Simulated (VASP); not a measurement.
# GdN: structure and properties in VASP, part 2 of 2

Aim: relax GdN, then compute properties on the relaxed cell. The start is a cell from a database of measured crystal structures.

VASP 6.6.1, plane waves and PAW; the level of theory is named at each step.

Still holding for the runs below: The magnetic order is the lowest of the few collinear ones that converged above; longer or canted patterns were not tried.

So far, largest spin moment in the PAW sphere (μB): step 2 (magnetic order: ferromagnetic) 6.89; step 3 (magnetic order: antiferromagnetic, q = (0, 0, 1/2)) 6.88; step 4 (magnetic order: antiferromagnetic, q = (1/2, 1/2, 0)) 6.87; step 6 (relaxing cell and atoms (PBEsol + D3(BJ) + U)) 6.89. The relaxed cell has a = 4.907 Å (conventional setting).

The database entry behind the starting cell differs from later determinations by our own check (about 0.3 % long), so it need not match the best structure at ambient conditions.

### 9. Band structure (PBEsol + D3(BJ) + U)

Levels along the symmetry lines show where the bands peak and cross; KPOINTS_OPT computes them in the converged potential.

The input, INCAR:

```
SYSTEM = GdN
PREC = Accurate
ENCUT = 520
EDIFF = 1E-06
NELM = 150
ISMEAR = 0
SIGMA = 0.05
LREAL = .FALSE.
ALGO = Normal
GGA = PS
IVDW = 12
NBANDS = 28
ISPIN = 2
MAGMOM = 6.888 -0.124
LDAU = .TRUE.
LDAUTYPE = 2
LDAUL = 3 -1
LDAUU = 7 0
LDAUJ = 0 0
LDAUPRINT = 1
LASPH = .TRUE.
LMAXMIX = 6
AMIX = 0.2
BMIX = 1E-04
AMIX_MAG = 0.8
BMIX_MAG = 1E-04
LORBIT = 11
LWAVE = .FALSE.
LCHARG = .FALSE.
KPAR = 4
```

The input, POSCAR:

```
GdN
1.0
    0.0000000000      2.4534343132      2.4534343132
    2.4534343132      0.0000000000      2.4534343132
    2.4534343132      2.4534343132      0.0000000000
Gd N
1 1
Direct
    0.0000000000      0.0000000000      0.0000000000
    0.5000000000      0.5000000000      0.5000000000
```

The input, KPOINTS:

```
Automatic mesh
0
Gamma
8 8 8
0 0 0
```

The input, KPOINTS_OPT:

```
Line mode
16
Line-mode
Reciprocal
  0.00000000   0.00000000   0.00000000 GAMMA
  0.50000000   0.00000000   0.50000000 X

  0.50000000   0.00000000   0.50000000 X
  0.50000000   0.25000000   0.75000000 W

  0.50000000   0.25000000   0.75000000 W
  0.37500000   0.37500000   0.75000000 K

  0.37500000   0.37500000   0.75000000 K
  0.00000000   0.00000000   0.00000000 GAMMA

  0.00000000   0.00000000   0.00000000 GAMMA
  0.50000000   0.50000000   0.50000000 L

  0.50000000   0.50000000   0.50000000 L
  0.62500000   0.25000000   0.62500000 U

  0.62500000   0.25000000   0.62500000 U
  0.50000000   0.25000000   0.75000000 W

  0.50000000   0.25000000   0.75000000 W
  0.50000000   0.50000000   0.50000000 L

  0.50000000   0.50000000   0.50000000 L
  0.37500000   0.37500000   0.75000000 K

  0.62500000   0.25000000   0.62500000 U
  0.50000000   0.00000000   0.50000000 X
```

Potentials, in the order of the species: Gd and N (PBE family, release 64).

Launch:

```bash
$ mpirun -np 4 vasp_std
```

The job ended after 84 s (4 MPI ranks of Intel Xeon Platinum 8559C (Emerald Rapids), shared host; peak memory 0.94 GiB; 5.5 min of CPU time).

Spin-orbit coupling is off here; with elements this heavy it splits and shifts levels by tenths of an eV or more.

Numbers from this step:

- SCF cycles: 16
- bands: 28
- pressure: 0.01042 GPa

Spin up. Electronic bands along the path, in eV, zero at the Fermi level; # counts the bands kept:

| point | #7 | #8 | #9 | #10 | #11 | #12 | #13 | #14 |
| --- | --- | --- | --- | --- | --- | --- | --- | --- |
| Γ | -6.08 | 0.33 | 0.33 | 0.33 | 2.73 | 2.73 | 2.73 | 3.84 |
| 0.53 of the way | -6.14 | -2.63 | -0.25 | -0.25 | 0.69 | 5.50 | 5.98 | 6.13 |
| X | -6.13 | -1.07 | -0.41 | -0.02 | -0.02 | 7.01 | 7.27 | 8.22 |
| 0.53 of the way | -6.13 | -1.30 | -1.20 | -1.15 | 1.61 | 6.28 | 7.32 | 8.23 |
| W | -6.10 | -2.16 | -1.33 | -1.33 | 3.82 | 3.82 | 7.47 | 8.23 |
| 0.47 of the way | -6.11 | -2.14 | -1.32 | -1.30 | 2.75 | 5.08 | 7.63 | 7.94 |
| K | -6.13 | -2.18 | -1.28 | -1.21 | 2.17 | 6.23 | 7.16 | 7.94 |
| 0.47 of the way | -6.10 | -3.03 | -1.98 | -1.12 | 3.72 | 4.28 | 5.72 | 6.27 |
| Γ | -6.08 | 0.33 | 0.33 | 0.33 | 2.73 | 2.73 | 2.73 | 3.84 |
| 0.47 of the way | -6.08 | -2.17 | -1.24 | -1.24 | 3.36 | 4.07 | 4.07 | 6.25 |
| L | -6.03 | -4.31 | -2.46 | -2.46 | 5.59 | 6.37 | 6.37 | 6.98 |
| 0.53 of the way | -6.08 | -3.40 | -1.99 | -1.87 | 4.03 | 5.53 | 6.49 | 8.44 |
| U | -6.13 | -2.18 | -1.28 | -1.21 | 2.17 | 6.23 | 7.16 | 7.94 |
| 0.53 of the way | -6.11 | -2.14 | -1.32 | -1.30 | 2.75 | 5.08 | 7.63 | 7.94 |
| W | -6.10 | -2.16 | -1.33 | -1.33 | 3.82 | 3.82 | 7.47 | 8.23 |
| 0.47 of the way | -6.08 | -3.17 | -1.84 | -1.76 | 4.27 | 4.57 | 7.05 | 8.30 |
| L | -6.03 | -4.31 | -2.46 | -2.46 | 5.59 | 6.37 | 6.37 | 6.98 |
| 0.47 of the way | -6.07 | -3.58 | -2.09 | -1.98 | 4.33 | 5.51 | 6.45 | 8.46 |
| K | -6.13 | -2.18 | -1.28 | -1.21 | 2.17 | 6.23 | 7.16 | 7.94 |
| jump to U | -6.13 | -2.18 | -1.28 | -1.21 | 2.17 | 6.23 | 7.16 | 7.94 |
| 0.47 of the way | -6.13 | -1.21 | -1.14 | -0.46 | 0.84 | 7.34 | 7.64 | 7.74 |
| X | -6.13 | -1.07 | -0.41 | -0.02 | -0.02 | 7.01 | 7.27 | 8.22 |

Of the projections kept (Gd, N), the largest for each band there; the rest of the weight can lie on other orbitals:

| point | #7 | #8 | #9 | #10 | #11 | #12 | #13 | #14 |
| --- | --- | --- | --- | --- | --- | --- | --- | --- |
| Γ | Gd 1.00 | N 0.87 | N 0.87 | N 0.87 | Gd 1.00 | Gd 1.00 | Gd 1.00 | N 0.58 |
| X | Gd 1.00 | N 0.75 | Gd 1.00 | N 0.84 | N 0.84 | Gd 1.00 | Gd 0.73 | Gd 1.00 |
| W | Gd 1.00 | N 0.71 | N 0.66 | N 0.66 | Gd 0.63 | Gd 0.63 | Gd 0.82 | Gd 1.00 |
| K | Gd 1.00 | N 0.63 | N 0.70 | N 0.74 | Gd 0.67 | Gd 0.68 | Gd 1.00 | Gd 0.78 |
| Γ | Gd 1.00 | N 0.87 | N 0.87 | N 0.87 | Gd 1.00 | Gd 1.00 | Gd 1.00 | N 0.58 |
| L | Gd 0.98 | N 0.62 | N 0.69 | N 0.69 | Gd 0.52 | Gd 0.89 | Gd 0.89 | Gd 0.83 |

Spin down. Electronic bands along the path, in eV, zero at the Fermi level; v1 is the highest filled band, c1 the lowest empty one:

| point | v3 | v2 | v1 | c1 | c2 | c3 | c4 |
| --- | --- | --- | --- | --- | --- | --- | --- |
| Γ | -0.26 | -0.26 | -0.26 | 3.54 | 3.54 | 3.54 | 4.33 |
| 0.53 of the way | -2.54 | -0.51 | -0.51 | 1.29 | 5.53 | 5.64 | 5.64 |
| X | -0.73 | -0.28 | -0.28 | 0.24 | 5.75 | 5.81 | 5.94 |
| 0.53 of the way | -1.44 | -0.90 | -0.87 | 1.77 | 5.43 | 5.82 | 5.92 |
| W | -2.26 | -1.02 | -1.02 | 3.85 | 3.85 | 5.87 | 5.87 |
| 0.47 of the way | -2.15 | -1.15 | -0.98 | 2.91 | 4.83 | 5.81 | 5.89 |
| K | -2.01 | -1.27 | -0.96 | 2.43 | 5.38 | 5.69 | 5.90 |
| 0.47 of the way | -3.03 | -2.03 | -1.03 | 3.61 | 4.72 | 5.67 | 5.75 |
| Γ | -0.26 | -0.26 | -0.26 | 3.54 | 3.54 | 3.54 | 4.33 |
| 0.47 of the way | -2.28 | -1.40 | -1.40 | 3.54 | 4.61 | 4.61 | 5.92 |
| L | -4.05 | -2.37 | -2.37 | 5.15 | 5.68 | 5.68 | 6.05 |
| 0.53 of the way | -3.16 | -1.96 | -1.68 | 4.17 | 5.17 | 5.64 | 5.88 |
| U | -2.01 | -1.27 | -0.96 | 2.43 | 5.38 | 5.69 | 5.90 |
| 0.53 of the way | -2.15 | -1.15 | -0.98 | 2.91 | 4.83 | 5.81 | 5.89 |
| W | -2.26 | -1.02 | -1.02 | 3.85 | 3.85 | 5.87 | 5.87 |
| 0.47 of the way | -2.98 | -1.75 | -1.57 | 4.32 | 4.58 | 5.75 | 5.84 |
| L | -4.05 | -2.37 | -2.37 | 5.15 | 5.68 | 5.68 | 6.05 |
| 0.47 of the way | -3.33 | -2.05 | -1.82 | 4.41 | 5.20 | 5.64 | 5.88 |
| K | -2.01 | -1.27 | -0.96 | 2.43 | 5.38 | 5.69 | 5.90 |
| jump to U | -2.01 | -1.27 | -0.96 | 2.43 | 5.38 | 5.69 | 5.90 |
| 0.47 of the way | -1.07 | -0.81 | -0.64 | 1.11 | 5.66 | 5.78 | 5.92 |
| X | -0.73 | -0.28 | -0.28 | 0.24 | 5.75 | 5.81 | 5.94 |

Of the projections kept (Gd, N), the largest for each band there; the rest of the weight can lie on other orbitals:

| point | v3 | v2 | v1 | c1 | c2 | c3 | c4 |
| --- | --- | --- | --- | --- | --- | --- | --- |
| Γ | N 0.87 | N 0.87 | N 0.87 | Gd 1.00 | Gd 1.00 | Gd 1.00 | N 0.64 |
| X | N 0.76 | N 0.84 | N 0.84 | Gd 1.00 | Gd 0.99 | Gd 1.00 | Gd 1.00 |
| W | N 0.78 | N 0.71 | N 0.71 | Gd 0.78 | Gd 0.78 | Gd 1.00 | Gd 1.00 |
| K | N 0.71 | N 0.78 | N 0.73 | Gd 0.76 | Gd 0.94 | Gd 1.00 | Gd 0.99 |
| Γ | N 0.87 | N 0.87 | N 0.87 | Gd 1.00 | Gd 1.00 | Gd 1.00 | N 0.64 |
| L | N 0.69 | N 0.74 | N 0.74 | Gd 1.00 | Gd 1.00 | Gd 1.00 | Gd 1.00 |

There is no gap at this level.

### 10. Total and projected DOS (PBEsol + D3(BJ) + U)

Here the states are counted by energy and projected on the atoms. The mesh is finer than in the run before.

Edit INCAR of step 9 so:

```diff
@@ -5,3 +5,3 @@
 NELM = 150
-ISMEAR = 0
+ISMEAR = -5
 SIGMA = 0.05
@@ -30 +30,2 @@
 KPAR = 4
+NEDOS = 2001
```

POSCAR is that of step 9.

The input, KPOINTS:

```
Automatic mesh
0
Gamma
12 12 12
0 0 0
```

Launch:

```bash
$ mpirun -np 4 vasp_std
```

The job ended after 55 s (4 MPI ranks; peak memory 1 GiB; 3.6 min of CPU time).

With tetrahedra the forces and stress of a metal are not exact derivatives of the energy.

Numbers from this step:

| Quantity | Value |
| --- | --- |
| irreducible k-points | 72 |
| Fermi energy | 3.948 eV |
| pressure | 0.005692 GPa |
| DOS at the Fermi level | 0.04079 states/eV/cell |

The density of states has structure finer than the step of the table below, so its rows give means over 1 eV, whole bins alone (the curve runs from -12.0 to 4.82 eV). Peaks (eV: height): total up -6.3: 41.6; total down -1.2: 2.10; N p up -6.4: 0.119, -1.5: 0.845; N p down -1.2: 0.889; Gd d down -2.2: 0.151, -1.2: 0.139, 3.1: 0.135, 4.7: 0.168.

States under -12.0 eV and over 4.8 eV are left out. Table of density of states by energy, zero at the Fermi level; means over each step; 7 of 10 lines; values in states/eV/cell:

| energy (eV) | total up | total down | N p up | N p down | Gd d down | Gd p down | Gd f up |
| --- | --- | --- | --- | --- | --- | --- | --- |
| -11 | 0.137 | 0.305 | 1.1e-4 | 4.1e-4 | 0.00279 | 0.0391 | 0.00297 |
| -10 | 0 | 0 | 0 | 0 | 0 | 0 | 0 |
| -9 | 0 | 0 | 0 | 0 | 0 | 0 | 0 |
| -8 | 0 | 0 | 0 | 0 | 0 | 0 | 0 |
| -7 | 0.0728 | 0 | 8.5e-4 | 0 | 0 | 0 | 0.0697 |
| -6 | 6.94 | 0 | 0.0156 | 0 | 0 | 0 | 6.81 |
| -5 | 0 | 0 | 0 | 0 | 0 | 0 | 0 |
| -4 | 0.166 | 0.102 | 0.0457 | 0.0309 | 0.00735 | 0.00110 | 0.00338 |
| -3 | 0.569 | 0.580 | 0.183 | 0.204 | 0.0414 | 0.0118 | 0.0144 |
| -2 | 1.36 | 1.19 | 0.524 | 0.505 | 0.117 | 0.0357 | 0.0209 |
| -1 | 0.834 | 1.13 | 0.331 | 0.502 | 0.0702 | 0.0666 | 0.0221 |
| 0 | 0.0992 | 0.0117 | 0.0431 | 0.00331 | 0.00205 | 2.0e-4 | 0.00420 |
| 1 | 0.127 | 0.0973 | 0.0225 | 0.00944 | 0.0293 | 2.2e-4 | 0.00289 |
| 2 | 0.238 | 0.207 | 0.0340 | 0.0199 | 0.0629 | 2.0e-4 | 0.00516 |
| 3 | 0.378 | 0.380 | 0.0505 | 0.0346 | 0.110 | 0.00138 | 0.00776 |
| 4 | 0.414 | 0.435 | 0.0484 | 0.0311 | 0.118 | 0.00362 | 0.00704 |

The finer mesh and the other smearing move the Fermi level by +0.15 eV from the 8×8×8 run, one measure of the sampling error in the zero of the bands above. Of the states within 0.3 eV of the Fermi level, the largest shares in the PAW spheres are N p 42 %. The rest lies in smaller channels or between the spheres.

### 11. Zone-centre phonons (PBEsol + D3(BJ) + U)

Zone-centre modes test whether the atoms sit at a minimum within this cell. IBRION = 6 takes the force constants from differences of forces between displaced cells, so the forces must be tight.

Edit INCAR of step 10 so:

```diff
@@ -3,6 +3,6 @@
 ENCUT = 520
-EDIFF = 1E-06
+EDIFF = 1E-08
 NELM = 150
-ISMEAR = -5
-SIGMA = 0.05
+ISMEAR = 1
+SIGMA = 0.2
 LREAL = .FALSE.
@@ -11,3 +11,3 @@
 IVDW = 12
-NBANDS = 28
+NBANDS = 22
 ISPIN = 2
@@ -30,2 +30,6 @@
 KPAR = 4
-NEDOS = 2001
+IBRION = 6
+NFREE = 2
+POTIM = 0.015
+ISIF = 2
+NSW = 1
```

POSCAR is that of step 10.

The input, KPOINTS:

```
Automatic mesh
0
Gamma
14 14 14
0 0 0
```

Launch:

```bash
$ mpirun -np 4 vasp_std
```

It took 7.6 min on 4 MPI ranks; peak memory 2.2 GiB.

The last energy, forces, stress and levels in OUTCAR belong to the last displaced cell, not to the cell of POSCAR. DFT+U on an f shell has many metastable occupations, and no search among them was made.

This step gave:

| Quantity | Value |
| --- | --- |
| bands | 22 |
| irreducible k-points | 104 |
| pressure of the cell | -0.01005 GPa |
| largest force of the cell | 0 eV/Å |

Modes at Γ, with each element's share of the kinetic energy:

| mode | frequency (cm⁻¹) | symmetry | Gd % | N % |
| --- | --- | --- | --- | --- |
| 1 | -0.5 | acoustic | 92 | 8 |
| 2 | -0.5 | acoustic | 92 | 8 |
| 3 | -0.5 | acoustic | 92 | 8 |
| 4 | 157.5 | T1u | 8 | 92 |
| 5 | 157.5 | T1u | 8 | 92 |
| 6 | 157.5 | T1u | 8 | 92 |

Displacements in mode 4 (157.5 cm⁻¹), the largest set to 1:
```
Gd1  0.00  0.00 -0.09
N2   0.00  0.00  1.00
```

The three acoustic modes lie within 0.5 cm⁻¹ of zero, and all others are real. By the characters of their eigenvectors the optical modes sort into (cm⁻¹) infrared active: T1u 158.

### 12. Field gradients at the nuclei (PBEsol + D3(BJ) + U)

Field gradients probe how far the charge around each nucleus departs from cubic symmetry; LASPH keeps the non-spherical terms inside the spheres.

Edit INCAR of step 11 so:

```diff
@@ -3,6 +3,6 @@
 ENCUT = 520
-EDIFF = 1E-08
+EDIFF = 1E-07
 NELM = 150
-ISMEAR = 1
-SIGMA = 0.2
+ISMEAR = 0
+SIGMA = 0.05
 LREAL = .FALSE.
@@ -30,6 +30,2 @@
 KPAR = 4
-IBRION = 6
-NFREE = 2
-POTIM = 0.015
-ISIF = 2
-NSW = 1
+LEFG = .TRUE.
```

POSCAR is that of step 11.

The input, KPOINTS:

```
Automatic mesh
0
Gamma
8 8 8
0 0 0
```

Launch:

```bash
$ mpirun -np 4 vasp_std
```

The job ended after 33 s (4 MPI ranks; peak memory 0.78 GiB).

Numbers from this step:

```
SCF cycles           : 18
irreducible k-points : 29
Fermi energy         : 3.801 eV
pressure             : -0.04234 GPa
```

Electric field gradients, by row:

| atom | Vxx (V/Å²) | Vyy (V/Å²) | Vzz (V/Å²) | asymmetry |
| --- | --- | --- | --- | --- |
| Gd1 | 0.001 | 0.001 | -0.003 | - |
| N2 | 0.001 | 0.001 | -0.002 | - |

All gradients vanish within the noise.

The run ends at a pressure of -0.04 GPa.

### 13. Outcome

| Item | Value |
| --- | --- |
| relaxed volume | 14.77 Å³/atom |
| relaxed conventional cell a, b, c | 4.907, 4.907, 4.907 Å |
| space group after relaxing, within 0.02 Å | Fm-3m (No. 225) |
| moment of the cell (12×12×12 mesh) | 7 μB |
| largest site moment (12×12×12 mesh) | 6.88 μB on Gd1 |
| band gap | none, a half-metal |
| DOS at the Fermi level | 0.0408 states/eV/cell |
| highest zone-centre mode | 158 cm⁻¹ |
| largest field gradient Vzz | zero within the noise on all sites |

**Reading.** With PBEsol + D3(BJ) + U, GdN relaxes to 14.77 Å³/atom in space group Fm-3m, comes out as a half-metal, with a gap in one spin channel alone and keeps moments of up to 6.88 μB (12×12×12 mesh). Against the listed cell the volume lies -5.4 %. Band structure (PBEsol + D3(BJ) + U), spin up: Of the bands kept, 4 cross the Fermi level on this path. Band structure (PBEsol + D3(BJ) + U), spin down: On this path the gap is indirect, 0.50 eV, with the valence top at Γ and the conduction bottom at X. The least direct gap is 0.52 eV. Zone-centre phonons (PBEsol + D3(BJ) + U): The highest mode in this list at Γ, 157.5 cm⁻¹, is mostly motion of N (92 % of the kinetic energy). Spin-orbit coupling is left out, and with elements this heavy it would split and shift bands near the Fermi level. The k-sampling is coarse for a metal, so the Fermi level, moments, pressures and the shape of the cell carry errors. Only a few collinear orders were tried, on the cell as listed. Modes at Γ alone can't show that the crystal is stable at other wave vectors. No search among competing phases was made, and a listed structure need not be the one stable at ambient conditions. All values are for a static lattice at zero temperature.

[Lines on the potential files, build, host, timing and source positions are cut from VASP's logs without a mark.]

[Logs are printed without paths, hosts, clocks, repeated set-up lines and the standing remarks that a program may print on its own settings, such as how far it seeks lower states.]

[Hosts, paths, dates, database ids (printed as entryN), source tags and the programs' standing remarks are cut or masked in the printed files.]

[A measured line is paired with the nearest computed mode of its activity, which favours agreement.]

[In band tables of VASP the shares of atoms and orbitals are scaled to a sum of 1 inside the atoms' spheres.]
